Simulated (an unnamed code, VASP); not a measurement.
# ZrCu: VASP beside the unnamed code, part 2 of 2

One calculation is typed for both programs; each brings its own data sets. How far apart do they land? The cell is taken from a series of runs on this material, whose earlier steps may have relaxed, scaled, displaced or heated it; both programs get it as it stands.

VASP 6.6.1 and the unnamed code.

So far: The starting structure; the unnamed code: relaxation of cell and atoms, PBEsol.

## Step 3: VASP: relaxation of cell and atoms, PBEsol

Level of this step: PBEsol; plane waves and PAW (Zr_sv, Cu) (VASP).

The same cell, functional, mesh and smearing now go to VASP, with its own data sets.

Lines of VASP's logs that name or quote its potential files are left out.

File INCAR:

```
SYSTEM = ZrCu
PREC = Accurate
ENCUT = 600
EDIFF = 1E-07
NELM = 120
ISMEAR = 1
SIGMA = 0.2
LREAL = .FALSE.
ALGO = Normal
GGA = PS
NBANDS = 29
LASPH = .TRUE.
LORBIT = 11
LWAVE = .FALSE.
LCHARG = .FALSE.
ISIF = 3
IBRION = 2
NSW = 80
EDIFFG = -0.005
GGA_COMPAT = .FALSE.
NELMIN = 4
KPAR = 2
```

File POSCAR:

```
ZrCu
1.0
    3.2486890000     -3.4363730000      0.0000000000
    3.2486890000      3.4363730000      0.0000000000
    0.0000000000      0.0000000000      2.9762630000
Zr Cu
2 2
Direct
    0.2727691377      0.7272308623      0.4999998320
    0.7272308623      0.2727691377      0.4999998320
    0.2073236312      0.2073236312      0.0000000000
    0.7926763688      0.7926763688      0.0000000000
```

File KPOINTS:

```
Automatic mesh
0
Gamma
10 10 14
0 0 0
```

The projector-augmented-wave data sets are Zr_sv and Cu (PBE family, release 64).

Command:

```sh
$ mpirun -np 2 vasp_std
```

Numbers of over 12 decimals in the logs are rounded to 6 here.

Log:

```text
[banner, memory and clock lines left out]
running    2 mpi-ranks, on    1 nodes
 distrk:  each k-point on    1 cores,    2 groups
 distr:  one band on    1 cores,    1 groups

 POSCAR found type information on POSCAR ZrCu
 POSCAR found :  2 types and       4 ions
|                                                                             |
|               ----> ADVICE to this user running VASP <----                  |
|                                                                             |
|     You enforced a specific xc type in the INCAR file but a different       |
|     [... a line on the potential file left out ...]
|     I HOPE YOU KNOW WHAT YOU ARE DOING!                                     |
|                                                                             |

 LDA part: xc-table for (Slater+PW92), standard interpolation
 POSCAR, INCAR and KPOINTS ok, starting setup
 FFT: planning ... GRIDC
 FFT: planning ... GRID_SOFT
 FFT: planning ... GRID
 WAVECAR not read
 entering main loop
       N       E                     dE             d eps       ncg     rms          rms(c)
DAV:   1     0.557951299842E+03    0.55795E+03   -0.23955E+04 14560   0.240E+03
DAV:   2     0.344282698717E+02   -0.52352E+03   -0.50704E+03 15673   0.523E+02
DAV:   3    -0.234978416519E+02   -0.57926E+02   -0.53571E+02 19046   0.188E+02
DAV:   4    -0.314789064431E+02   -0.79811E+01   -0.78578E+01 27501   0.511E+01
DAV:   5    -0.317757046441E+02   -0.29680E+00   -0.29649E+00 19074   0.920E+00    0.279E+01
DAV:   6    -0.358865405756E+02   -0.41108E+01   -0.10788E+02 20704   0.215E+02    0.170E+01
DAV:   7    -0.274157293812E+02    0.84708E+01   -0.29698E+01 19948   0.778E+01    0.631E+00
DAV:   8    -0.293308714758E+02   -0.19151E+01   -0.16561E+01 23353   0.587E+01    0.140E+01
DAV:   9    -0.271911184048E+02    0.21398E+01   -0.87729E+00 22199   0.535E+01    0.154E+00
DAV:  10    -0.272500641633E+02   -0.58946E-01   -0.66628E-01 18237   0.548E+00    0.106E+00
DAV:  11    -0.272498747864E+02    0.18938E-03   -0.47643E-02 22795   0.234E+00    0.238E-01
DAV:  12    -0.272498315961E+02    0.43190E-04   -0.30426E-03 21386   0.415E-01    0.120E-01
DAV:  13    -0.272497405615E+02    0.91035E-04   -0.24027E-04 23268   0.136E-01    0.632E-02
DAV:  14    -0.272496835715E+02    0.56990E-04   -0.13302E-04 25793   0.188E-01    0.210E-02
DAV:  15    -0.272496785379E+02    0.50336E-05   -0.25741E-05 23977   0.568E-02    0.803E-03
DAV:  16    -0.272496776925E+02    0.84542E-06   -0.20431E-06 21403   0.174E-02    0.449E-03
DAV:  17    -0.272496774190E+02    0.27355E-06   -0.82756E-07 18529   0.171E-02    0.646E-04
DAV:  18    -0.272496773807E+02    0.38264E-07   -0.64574E-08 10735   0.389E-03
   1 F= -.27249677E+02 E0= -.27250872E+02  d E =-.272497E+02
[... from here on, the cycles between the ionic steps are left out ...]
   2 F= -.27249717E+02 E0= -.27250924E+02  d E =-.398875E-04
   6 F= -.27249813E+02 E0= -.27251015E+02  d E =-.135682E-03
   7 F= -.27249814E+02 E0= -.27251015E+02  d E =-.136518E-03
   8 F= -.27249829E+02 E0= -.27251030E+02  d E =-.148652E-04
   9 F= -.27249858E+02 E0= -.27251054E+02  d E =-.443355E-04
  10 F= -.27249853E+02 E0= -.27251038E+02  d E =-.391027E-04
  11 F= -.27249866E+02 E0= -.27251058E+02  d E =-.524315E-04
  12 F= -.27249881E+02 E0= -.27251069E+02  d E =-.147586E-04
  13 F= -.27249904E+02 E0= -.27251079E+02  d E =-.379836E-04
  14 F= -.27249905E+02 E0= -.27251076E+02  d E =-.388452E-04
 curvature:  -2.57 expect dE=-0.916E-04 dE for cont linesearch -0.849E-07
 trial: gam= 1.09198 g(F)=  0.133E-06 g(S)=  0.356E-04 ort =-0.168E-05 (trialstep = 0.503E+00)
 search vector abs. value=  0.133E-03
 bond charge predicted
       N       E                     dE             d eps       ncg     rms          rms(c)
DAV:   1    -0.272500764359E+02   -0.17129E-03   -0.83305E-03 19619   0.107E+00    0.124E-01
DAV:   2    -0.272501031445E+02   -0.26709E-04   -0.24751E-03 19518   0.980E-01    0.981E-02
DAV:   3    -0.272499272286E+02    0.17592E-03   -0.93263E-04 21750   0.620E-01    0.316E-02
DAV:   4    -0.272499172008E+02    0.10028E-04   -0.83128E-05 26930   0.943E-02    0.175E-02
DAV:   5    -0.272499159098E+02    0.12910E-05   -0.58772E-06 22547   0.297E-02    0.708E-03
DAV:   6    -0.272499153088E+02    0.60095E-06   -0.15556E-06 24716   0.109E-02    0.166E-03
DAV:   7    -0.272499152326E+02    0.76174E-07   -0.15311E-07 12031   0.418E-03
  15 F= -.27249915E+02 E0= -.27251079E+02  d E =-.100573E-04
 trial-energy change:   -0.000010  1 .order   -0.000011   -0.000017   -0.000005
 step:   0.7147(harm=  0.7147)  dis= 0.00086  next Energy=   -27.249917 (dE=-0.121E-04)
 reached required accuracy - stopping structural energy minimisation
```

From OUTCAR (step 3):

```text
ion  position               nearest neighbor table
   1  0.273  0.727  0.500-   3 2.75   4 2.75   3 2.75   4 2.75   4 2.88   3 2.88   3 2.88   4 2.88
                             2 3.12   2 3.26   2 3.26   2 3.75
   2  0.727  0.273  0.500-   3 2.75   4 2.75   3 2.75   4 2.75   4 2.88   3 2.88   3 2.88   4 2.88
                             1 3.12   1 3.26   1 3.26   1 3.75
   3  0.207  0.207  0.000-   4 2.69   2 2.75   1 2.75   1 2.75   2 2.75   1 2.88   2 2.88   1 2.88
                             2 2.88
   4  0.793  0.793  0.000-   3 2.69   2 2.75   1 2.75   1 2.75   2 2.75   2 2.88   1 2.88   2 2.88
                             1 2.88

  LATTYP: Found a base centered orthorhombic cell.
 ALAT       =     6.4973780000
 B/A-ratio  =     1.0577722275
 C/A-ratio  =     0.4580713943

 Subroutine GETGRP returns: Found  8 space group operations
 (whereof  8 operations were pure point group operations)

The static configuration has the point symmetry D_2h.

 Found    248 irreducible k-points:

   k-points           NKPTS =    248   k-points in BZ     NKDIM =    248   number of bands    NBANDS=     29

   dimension x,y,z NGX =    40 NGY =   40 NGZ =   24
   dimension x,y,z NGXF=    80 NGYF=   80 NGZF=   48

   ENCUT  =  600.0 eV  44.10 Ry    6.64 a.u.   9.44  9.44  5.94*2*pi/ulx,y,z

   NELECT =      46.0000    total number of electrons

 k-points in reciprocal lattice and weights: Automatic mesh
   0.00000000  0.00000000  0.00000000       0.001
   0.10000000  0.00000000  0.00000000       0.003
   0.20000000  0.00000000  0.00000000       0.003
   0.30000000  0.00000000  0.00000000       0.003
   0.40000000  0.00000000  0.00000000       0.003
   0.50000000  0.00000000  0.00000000       0.001
   0.10000000  0.10000000  0.00000000       0.001
   0.20000000  0.10000000  0.00000000       0.003
   0.30000000  0.10000000  0.00000000       0.003
[...]
-0.40000000  0.40000000  0.50000000       0.001
   0.50000000  0.50000000  0.50000000       0.001

 average (electrostatic) potential at core
       1 -74.2825       2 -74.2825       3 -62.4547       4 -62.4547

 E-fermi :   8.9325

 k-point     1 :       0.0000    0.0000    0.0000
  band No.  band energies     occupation
    ...
     19       6.0895      2.00000
     20       6.5282      2.00000
     21       8.3892      2.00083
     22       8.6383      2.05784
     23       8.6945      2.07053
     24       9.2835     -0.03246
     25       9.3073     -0.02352
     26      12.3849     -0.00000
     27      12.4029     -0.00000
     28      12.5716     -0.00000
    ...

 k-point     2 :       0.1000    0.0000    0.0000
  band No.  band energies     occupation
    ...
     19       6.0721      2.00000
     20       6.4921      2.00000
     21       8.3466      2.00027
     22       8.3957      2.00098
     23       8.7688      1.98927
     24       9.2803     -0.03379
     25       9.3147     -0.02111
     26      12.2950     -0.00000
     27      12.3488     -0.00000
     28      12.4106     -0.00000
    ...

 k-point     3 :       0.2000    0.0000    0.0000
  band No.  band energies     occupation
    ...
     19       6.0764      2.00000
     20       6.3754      2.00000
     21       7.9432      2.00000
     22       8.3853      2.00076
     23       8.7652      1.99764
     24       9.2387     -0.05251
     25       9.2894     -0.03010
     26      11.6126     -0.00000
     27      12.2383     -0.00000
     28      12.4583     -0.00000
    ...

  Total        0.0064247      0.0051187      0.0190350      0.0000000      0.0000000      0.0000000
  in kB        0.1545420      0.1231250      0.4578723      0.0000000      0.0000000      0.0000000
  external PRESSURE =       0.2451798 kB  Pullay stress =       0.0000000 kB

  energy-cutoff  :      600.00
  volume of cell :       66.61
      direct lattice vectors                 reciprocal lattice vectors
     3.249869168 -3.433261107  0.000000000     0.153852347 -0.145634132  0.000000000
     3.249869168  3.433261107  0.000000000     0.153852347  0.145634132  0.000000000
     0.000000000  0.000000000  2.984812225     0.000000000  0.000000000  0.335029451

 POSITION                                       TOTAL-FORCE (eV/Angst)
 -----------------------------------------------------------------------------------
      3.24987      1.56408      1.49241         0.000000     -0.002183      0.000000
      3.24987     -1.56408      1.49241         0.000000      0.002183      0.000000
      1.35332      0.00000      0.00000         0.000452      0.000000      0.000000
      5.14642      0.00000      0.00000        -0.000452      0.000000      0.000000
 -----------------------------------------------------------------------------------
    total drift:                               -0.000000      0.000000      0.001634

  FREE ENERGIE OF THE ION-ELECTRON SYSTEM (eV)
  ---------------------------------------------------
  free  energy   TOTEN  =       -27.2499152326 eV

  energy  without entropy=      -27.2534074911  energy(sigma->0) =      -27.25107932

 reached required accuracy - stopping structural energy minimisation

 total charge
# of ion       s       p       d       tot
------------------------------------------
    1        2.219   5.968   1.668   9.854
    2        2.219   5.968   1.668   9.854
    3        0.548   0.412   9.095  10.055
    4        0.548   0.412   9.095  10.055
--------------------------------------------------
tot          5.534  12.760  21.524  39.818

[... 3 further parts left out ...]
```

CONTCAR:

```
ZrCu
   1.00000000000000
     3.2498691684274190   -3.4332611065704657    0.0000000000000000
     3.2498691684274190    3.4332611065704657    0.0000000000000000
     0.0000000000000000    0.0000000000000000    2.9848122249232873
  Zr              Cu
     2     2
Direct
     0.2722169365239351    0.7277830634760650    0.4999998320000003
     0.7277830634760650    0.2722169365239351    0.4999998320000003
     0.2082119465453867    0.2082119465453867    0.0000000000000000
     0.7917880534546132    0.7917880534546132    0.0000000000000000
```

The run keeps the 8 symmetry operations of its start, so it cannot find a distortion of lower symmetry.

## Step 4: Differences

Known differences besides the potentials themselves: the data sets hold 62 valence electrons in the unnamed code (on its PAW soft_1 files) and 46 in VASP; the cutoff is 420 eV in the unnamed code and 600 eV in VASP; the unnamed code makes its cores anew for this functional, VASP keeps those of its PBE data sets; the unnamed code adds a Pulay correction to the stress that steers its cell, VASP none. Total energies have different zeros and are not compared.

Compared:

```tsv
quantity	unnamed code	VASP	difference
volume (Å³)	66.45	66.61	-0.23 %
edge a after relaxation, in the typed setting (Å)	4.729	4.728	+0.03 %
edge c after relaxation, in the typed setting (Å)	2.976	2.985	-0.28 %
```

## Step 5: Results

```yaml
difference_in_edge_c_after_relaxation_in_the_typed_setting_relaxation_of_cell_and_atoms_pbesol: -0.28 %
```

**Reading.** The difference in edge c after relaxation, in the typed setting is -0.28 % (relaxation of cell and atoms, PBEsol), within the 1.2 % picked in this series as the mark of a large difference, as far as the stopping tolerances let one tell. The data sets hold unlike numbers of valence electrons (62 in the unnamed code and 46 in VASP), so part of the differences may come from the potentials. Such differences can come from data sets, numerical settings and the points named under the comparisons, not from the functional's error against experiment.

[Lines on the potential files, build, host, timing and source positions are cut from VASP's logs without a mark.]

[Logs are printed without paths, hosts, clocks, repeated set-up lines and the standing remarks that a program may print on its own settings, such as how far it seeks lower states.]

[Hosts, paths, dates, database ids (printed as entryN), source tags and the programs' standing remarks are cut or masked in the printed files.]

[VASP runs that did not converge can be left out without a line of their own.]
